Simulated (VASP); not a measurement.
Method: r2SCAN meta-GGA, VASP's PBE PAW potentials (set 64) (plane waves; VASP 6.6.1). For the first row: Settings: 400 eV cut-off, 8×8×8 Γ-centred mesh, tetrahedra with Blöchl corrections, potentials In_d As.

```json
[
 {"system": "InAs (zinc blende)", "energy (eV/atom)": "-19.0285"},
 {"system": "In (bct)", "energy (eV/atom)": "-22.5729"},
 {"system": "As (a7)", "energy (eV/atom)": "-14.7080"}
]
```

The references are the elements' solids at the same level; no temperature or zero-point terms are added. The As reference relaxed to widely separated layers (hexagonal c = 15.0 Å, with a gap of 0.41 eV), unlike real grey arsenic, which is a more compact semimetal. The formation energy rests on this expanded structure.

What is the formation energy per atom of InAs?

The references average (1×(-22.5729) + 1×(-14.7080))/2 = -18.6405 eV, so the formation energy is -19.0285 − (-18.6405) = -0.388 eV/atom. Measured: -0.310 eV/atom at 298 K (as given by Yubo Zhang et al., npj Computational Materials (2018), doi:10.1038/s41524-018-0065-z).
